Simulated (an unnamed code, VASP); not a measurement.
# Cross-check of RbFeF4 between VASP and the unnamed code

Wanted: the spread between two codes on one cell, functional and k mesh. The cell is taken from a series of runs on this material, whose earlier steps may have relaxed, scaled, displaced or heated it; both programs get it as it stands.

Calculated with the unnamed code; plane waves, with VASP 6.6.1 beside it; B3LYP.

In doubt: where a d or f shell is part filled, a hybrid can land on a higher state, so the values of those runs are not to be relied on.

### 1. The starting structure

The structure is tetragonal, space group P4/mmm (No. 123). The conventional cell has a = 3.894 Å, b = 3.894 Å, c = 6.378 Å, α = 90.00°, β = 90.00°, γ = 90.00°. Nearest to Rb lie 8 F at 3.05 Å. Nearest to Fe lie 6 F at 1.89 to 1.95 Å. Nearest to F lie 2 Fe at 1.95 Å. Nearest to F lie 1 Fe at 1.89 Å and 4 Rb at 3.05 Å. Farther neighbours and most contacts between anions are not listed.

### 2. The unnamed code: single point, B3LYP

The unnamed code runs on its default PAW (the set named soft_2) files.

With cell and atoms fixed, the geometry can't cause a difference; cores, projectors, grids and the points listed under the comparison can.

input.yaml reads:

```yaml
crystal:
  lattice:
    - [7.78812956, 0.0, 0.0]
    - [0.0, 3.89406478, 0.0]
    - [0.0, 0.0, 6.37808434]
  atoms:
    - { symbol: Rb, position: [0.0, 0.0, 0.0] }
    - { symbol: Rb, position: [0.5, 0.0, 0.0] }
    - { symbol: Fe, position: [0.25, 0.5, 0.5], spin: 4.0 }
    - { symbol: Fe, position: [0.75, 0.5, 0.5], spin: 4.0 }
    - { symbol: F, position: [0.0, 0.5, 0.5] }
    - { symbol: F, position: [0.5, 0.5, 0.5] }
    - { symbol: F, position: [0.25, 0.0, 0.5] }
    - { symbol: F, position: [0.75, 0.0, 0.5] }
    - { symbol: F, position: [0.25, 0.5, 0.2043385039] }
    - { symbol: F, position: [0.75, 0.5, 0.2043385039] }
    - { symbol: F, position: [0.25, 0.5, 0.7956614961] }
    - { symbol: F, position: [0.75, 0.5, 0.7956614961] }
magnetization:
  spin_polarized: true
kpoints:
  mp_grid: { grid: [2, 4, 3] }
scf:
  lower_state_search: "off"
  occupations: { method: fermi_dirac, width: 0.02 }
hamiltonian:
  xc: b3lyp
output:
  efg: { contact_densities: true, quadrupole_moments_barn: { Rb: 0.1335 } }
  forces: false
```

Launch:

```bash
$ dft run input.yaml --threads 4 --pin off --max-ram 8192MiB --backend cpu --events-out ev --progress --plain --runs-dir out
```

Numbers of over 12 decimals in the logs are rounded to 6 here.

Output:

```text
Rb: output.efg is read without spin–orbit coupling, which moves field gradients at and beside such atoms by some per cent and up to a factor of two; PAW files take it under magnetization.noncollinear and magnetization.spin_orbit
Engine: dft, aarch64-unknown-linux-gnu
Pseudopotentials: kind: paw
Pseudopotential: Rb, paw, valence charge 9, recommended cutoff 420 eV (normal), Rb.paw
Pseudopotential: Fe, paw, valence charge 16, recommended cutoff 420 eV (normal), Fe.paw
Pseudopotential: F, paw, valence charge 7, recommended cutoff 420 eV (normal), F.paw
Functional definition: B3LYP
  parameter a0 = 0.2
  parameter ax = 0.72
  parameter ac = 0.81
  exchange = (1 - a0 - ax)*slater_x + ax*b88_x + a0*exact_x
  correlation = (1 - ac)*vwn_rpa_c + ac*lyp_c
Crystal: 12 atoms, lattice volume = 193.431 Å³
Basis set: ecut = 420 eV, 3783 PW (Γ), exchange–correlation on 108×54×90 points (8 copies of the dense FFT grid, shifted against one another)
Bands: 69, of which v1, the nominal top of the filled ones, is band 53 counted from 1 (52 counted from 0)
Symmetry: 16 space group operations
Space group: P4/mmm (ITA 123), of the structure as read, at distance tolerance 5.8e-5 Å
Magnetic group: BNS 123.339 (UNI 999), of the structure as read, at distance tolerance 5.8e-5 Å
k-points: 12 of 24
Non-local potential: Rb, projectors of the file, l = 0: 3, l = 1: 2, l = 2: 2
Non-local potential: Fe, projectors of the file, l = 0: 3, l = 1: 2, l = 2: 3, l = 3: 1
Non-local potential: F, projectors of the file, l = 0: 2, l = 1: 2, l = 2: 1
PAW form: soft (Blöchl's): semilocal exchange-correlation on the pseudo side does not see the compensation charge
PAW frozen core: Rb, regenerated for the run's functional, and the local potential with it (the file was generated under x = pbe(κ = 0.804, μ = 0.219515), c = pbe(β = 0.066725))
PAW frozen core: Fe, regenerated for the run's functional, and the local potential with it (the file was generated under x = pbe(κ = 0.804, μ = 0.219515), c = pbe(β = 0.066725))
PAW frozen core: F, regenerated for the run's functional, and the local potential with it (the file was generated under x = pbe(κ = 0.804, μ = 0.219515), c = pbe(β = 0.066725))
PAW one-centre angular grid: Rb, 110 points (default); XC on 64 Gauss nodes
PAW one-centre angular grid: Fe, 590 points (default); XC on 64 Gauss nodes
PAW one-centre angular grid: F, 110 points (default); XC on 64 Gauss nodes
Initial density: superposition of atomic densities (chi_scale 0.1, normalization cell, long waves kept (reshape's long-wave potential 0.15 eV rms))
Starting moments: Σ|m| = 8 μB on 2 of 12 sites
Initial wavefunctions: pseudopotential atomic-orbital guess
Functional: x = 0.1 slater + 0.9 b88, c = 0.19 vwn_rpa + 0.81 lyp, warm-up for x = 0.08 slater + 0.72 b88 + 0.2 exact, c = 0.19 vwn_rpa + 0.81 lyp
SCF iter   1: F=—  HF=-22052.580959 eV  |F-HF|=—  |Δ(HF+E_count)|=         —  Δρ=3.49e-1 (↑1.27e-1 ↓3.49e-1)  dr2=3.78e2  dr2_m=2.93e1  M=2.252 μB ∫|m|=2.283 μB  β_m=0.30  ethr=1.00e-1  ⟨swp⟩=7.7  Hψ=5312  notcnv=0
preconditioner: auto → Kerker (q_TF=auto, 2.468 Å⁻¹)  [metal: Δε(μ)=0.002 eV  Ē_g=12.871 eV  σ=0.020 eV  W_gap=0.02  n_scr=44 (ndim 8)  ℏωp=24.8 eV  f_vac=0.069  D(μ)=27.62/eV (n_scr^D=412)]
spin=Collinear: Kerker preconditioning applied to the charge; magnetization (m = ρ↑ − ρ↓) channel mixes plain (no charge-response kernel on spin).
SCF iter   2: F=—  HF=-22031.521857 eV  |F-HF|=—  |Δ(HF+E_count)|=    2.11e1  Δρ=1.14e-1 (↑6.58e-2 ↓1.14e-1)  dr2=3.90e1  dr2_m=2.32e0  M=9.917 μB ∫|m|=9.919 μB  β_m=0.30  ethr=1.00e-1  ⟨swp⟩=4.0  Hψ=4070  notcnv=0
preconditioner: auto → none  [insulator: Δε(μ)=0.098 eV  Ē_g=11.291 eV  σ=0.020 eV  W_gap=0.61  n_scr=44 (ndim 8)  ℏωp=22.3 eV  f_vac=0.061  D(μ)=1.75/eV (n_scr^D=8)]
SCF iter   3: F=—  HF=-22022.387223 eV  |F-HF|=—  |Δ(HF+E_count)|=    9.13e0  Δρ=7.21e-2 (↑3.25e-2 ↓7.21e-2)  dr2=1.20e1  dr2_m=1.85e0  M=9.985 μB ∫|m|=9.993 μB  β_m=0.30  ethr=3.68e-2  ⟨swp⟩=3.6  Hψ=3732  notcnv=0  defer=1
Mixer restart at iter 3: flushing history
spin-set hold released at iteration 3 (the charge has settled, or the pull on large starting moments outlasts its swing): the magnetisation degrees of freedom join the quasi-Newton model from the next iteration; the mixer history was flushed
SCF iter   4: F=—  HF=-22020.191235 eV  |F-HF|=—  |Δ(HF+E_count)|=    2.20e0  Δρ=3.11e-2 (↑1.28e-2 ↓3.11e-2)  dr2=2.91e0  dr2_m=3.01e-1  M=8.587 μB ∫|m|=8.598 μB  β_m=0.27  ethr=1.13e-2  ⟨swp⟩=4.2  Hψ=4245  notcnv=0  defer=3
SCF iter   5: F=—  HF=-22020.061656 eV  |F-HF|=—  |Δ(HF+E_count)|=   1.30e-1  Δρ=2.92e-2 (↑1.62e-2 ↓2.92e-2)  dr2=9.14e-1  dr2_m=7.01e-1  M=9.736 μB ∫|m|=9.746 μB  β_m=0.32  ethr=2.74e-3  ⟨swp⟩=4.6  Hψ=3738  notcnv=0  defer=1
[...]
SCF iter   1: F=—  HF=-22027.766020 eV  |F-HF|=—  |Δ(HF+E_count)|=         —  Δρ=1.91e-4 (↑1.91e-4 ↓1.30e-4)  dr2=1.43e-4  dr2_m=3.62e-6  M=10.000 μB ∫|m|=10.099 μB  β_m=0.30  ethr=3.30e-6  ⟨swp⟩=3.9  Hψ=3511  notcnv=0
preconditioner: auto → none  [insulator: Δε(μ)=3.450 eV  Ē_g=17.932 eV  σ=0.020 eV  W_gap=1.00  n_scr=44 (ndim 8)  ℏωp=25.3 eV  f_vac=0.188  D(μ)=0.00/eV (n_scr^D=0)]
iter 2 solved again at ethr=7.95e-9 eV; its pass at ethr=1.32e-7 eV (dr2=8.43e-6 eV) is discarded
[...]
SCF iter   5: F=—  HF=-22027.766000 eV  |F-HF|=—  |Δ(HF+E_count)|=   1.52e-7  Δρ=1.51e-5 (↑1.51e-5 ↓6.77e-6)  dr2=5.17e-7  dr2_m=8.95e-8  M=10.000 μB ∫|m|=10.100 μB  β_m=0.53  ethr=9.94e-10  ⟨swp⟩=3.5  Hψ=3300  notcnv=0  defer=7
SCF iter   6: F=-22027.766000 eV  HF=-22027.766000 eV  |F-HF|=7.32e-8  |Δ(HF+E_count)|=   3.55e-8  Δρ=4.94e-6 (↑4.94e-6 ↓2.75e-6)  dr2=8.62e-8  dr2_m=5.58e-9  M=10.000 μB ∫|m|=10.100 μB  ethr=4.65e-10  ⟨swp⟩=3.3  Hψ=3138  notcnv=0  defer=11
SCF 3 converged in 6 iterations: F = -22027.766000 eV  dr2 = 8.62e-8
  greatest PAW one-centre occupation: 1.005 electrons in one spin orbital (limit 2), on the Fe atom at site 3 (counted from 0), in its partial waves of l = 1
hybrid outer 2: dexx = +8.794e-6 eV, tail = 5.40e-7 eV, Δε = 1.90e-2 eV (about 7.44e-4 eV left of the loop's levels)
this state was not tested for a lower state beside it, because the functional holds exact exchange (a hybrid, or Hartree-Fock), whose exchange loop this test does not read (fock_operator); the stability check (scf.self_checks: high) cannot read this state: a pseudopotential is PAW: the check reads norm-conserving sets alone
hybrid SCF converged: 2 outer / 18 inner (+19 warm-up), last move |dexx| = 8.79e-6 eV, tail = 5.40e-7 eV
Magnetization: 10.0000 μB (58.0000 up, 48.0000 down)
Absolute magnetization: 10.0996 μB (∫|ρ↑−ρ↓|, with the PAW one-centre terms)
Spin contamination: 0.0081 ħ² per cell (⟨S²⟩ above its minimum at these occupations)
Per-site moments (μB) at R_I (Å): [(0.000744733, 1.256632), (0.000744733, 1.256632), (4.052190, 0.777874), (4.052190, 0.777874), (0.154679, 0.803150860875), (0.154679, 0.803151), (0.154678, 0.803150860875), (0.154678, 0.803150860875), (0.129932, 0.777874), (0.129932, 0.777874), (0.129932, 0.777874), (0.129932, 0.777874)]
Free energy (F): -22027.766000 eV
Frozen-core exchange: fock
Harris-Foulkes:  -22027.766000 eV  (|F-HF|=7.32e-8)
Internal energy: -22027.766000 eV  (E = F + TS)
E sigma→0 (E₀):  -22027.766000 eV
Fermi energy:    3.680381 eV
--- Per-component energies (eV) ---
  E_band       = -1621.808399
  E_kinetic    = 2707.826955
  E_local      = -14652.815457  (includes V_loc(G=0)·N_el)
  E_nonlocal   = 1387.249710
  E_hartree    = 5888.240692
  E_xc         = -923.402402
  E_vxc        = -1128.601417  (∫ρ·V_xc dr)
  E_exx        = -359.682410  (= α·E_x^exact, valence–valence)
  E_paw        = -9480.376697  (= ΣΔE_a)
  E_vpaw       = -992.628115  (= ΣTr[D̂ρ^β])
  E_aug_tail   = 0.019486  (compensation charges beyond the density's cutoff)
  E_ewald      = -6594.082342
  E_core_change = -0.743535  (= ΣΔE_core)
  E_smearing   = -0.000000  (= −TS)
  E_closure    = -0.000000  (closes the sum)
  Σ components = -22027.766000   (vs F -22027.766000, Δ=0.00e0)
--- PAW observables at the nuclei: V_zz in 10²¹ V/m², potentials from the cell's mean, atoms counted from 1 ---
  atom   1  Rb V_zz =    +1.786599   η = 0.0000   by run symmetry: allowed   C_q = +5.7672 MHz
            electrostatic potential = -5304.649594 V   contact ρ = 361576.205537 e/Å³   contact ρ_s (e/Å³): all electrons +0.021720, valence +0.021395
  atom   2  Rb V_zz =    +1.786599   η = 0.0000   by run symmetry: allowed   C_q = +5.7672 MHz
            electrostatic potential = -5304.649594 V   contact ρ = 361576.205537 e/Å³   contact ρ_s (e/Å³): all electrons +0.021720, valence +0.021395
  atom   3  Fe V_zz =    -7.065560   η = 0.0001   by run symmetry: allowed
            electrostatic potential = -3196.474527 V   contact ρ = 100466.194461 e/Å³   contact ρ_s (e/Å³): all electrons -4.315985, valence +6.958095
  atom   4  Fe V_zz =    -7.065560   η = 0.0001   by run symmetry: allowed
            electrostatic potential = -3196.474527 V   contact ρ = 100466.194461 e/Å³   contact ρ_s (e/Å³): all electrons -4.315985, valence +6.958095
  atom   5  F  V_zz =   +10.545464   η = 0.0877   by run symmetry: allowed
            electrostatic potential = -736.348275 V   contact ρ = 3122.716221 e/Å³   contact ρ_s (e/Å³): all electrons +1.445460, valence +1.796773
  atom   6  F  V_zz =   +10.545464   η = 0.0877   by run symmetry: allowed
            electrostatic potential = -736.348275 V   contact ρ = 3122.716221 e/Å³   contact ρ_s (e/Å³): all electrons +1.445460, valence +1.796773
  atom   7  F  V_zz =   +10.545778   η = 0.0877   by run symmetry: allowed
            electrostatic potential = -736.347964 V   contact ρ = 3122.716325 e/Å³   contact ρ_s (e/Å³): all electrons +1.445397, valence +1.796702
  atom   8  F  V_zz =   +10.545778   η = 0.0877   by run symmetry: allowed
            electrostatic potential = -736.347964 V   contact ρ = 3122.716325 e/Å³   contact ρ_s (e/Å³): all electrons +1.445397, valence +1.796702
  atom   9  F  V_zz =    +4.898669   η = 0.0000   by run symmetry: allowed
            electrostatic potential = -737.235607 V   contact ρ = 3123.549623 e/Å³   contact ρ_s (e/Å³): all electrons +0.544847, valence +0.819796
  atom  10  F  V_zz =    +4.898669   η = 0.0000   by run symmetry: allowed
            electrostatic potential = -737.235607 V   contact ρ = 3123.549623 e/Å³   contact ρ_s (e/Å³): all electrons +0.544847, valence +0.819796
  atom  11  F  V_zz =    +4.898669   η = 0.0000   by run symmetry: allowed
            electrostatic potential = -737.235607 V   contact ρ = 3123.549623 e/Å³   contact ρ_s (e/Å³): all electrons +0.544847, valence +0.819796
  atom  12  F  V_zz =    +4.898669   η = 0.0000   by run symmetry: allowed
            electrostatic potential = -737.235607 V   contact ρ = 3123.549623 e/Å³   contact ρ_s (e/Å³): all electrons +0.544847, valence +0.819796
--- Band table (eV; the first three rows and the last of 24) ---
  k-point 0 ↑: bands = [... 49 lower, -0.4262, -0.4262, -0.3279, -0.0461, -0.0461, -0.0121, 0.0203, 0.0211, ... 3 higher]
  k-point 1 ↑: bands = [... 49 lower, -0.4424, -0.3831, -0.3831, -0.1735, -0.1497, -0.0925, -0.0925, 0.6113, ... 3 higher]
  k-point 2 ↑: bands = [... 49 lower, -0.5030, -0.3806, -0.0542, -0.0325, -0.0291, -0.0217, 0.6437, 0.8580, ... 3 higher]
  k-point 11 ↓: bands = [... 49 lower, 6.2965, 6.3956, 6.3956, 6.5529, 6.5529, 7.7256, 7.7256, 8.5645, ... 3 higher]
  guard bands above this table: 9 of the run's 69 bands. The solve was not asked for them (output.publish_guard_bands: true or output.eigenvalues: true publishes all)
```

Wall time 1.7 min (4 threads of Arm Neoverse V1, shared host); peak memory 2.9 GiB.

In the SCF lines HF is the Harris–Foulkes energy and dr2 the Hartree energy of the density residual, in eV; the loop may stop once dr2 is under the threshold and the program's other checks hold. Hψ counts applications of the Hamiltonian.

[end of part 1 of 2]

[Lines on the potential files, build, host, timing and source positions are cut from VASP's logs without a mark.]

[Logs are printed without paths, hosts, clocks, repeated set-up lines and the standing remarks that a program may print on its own settings, such as how far it seeks lower states.]

[Hosts, paths, dates, database ids (printed as entryN), source tags and the programs' standing remarks are cut or masked in the printed files.]

[VASP runs that did not converge can be left out without a line of their own.]
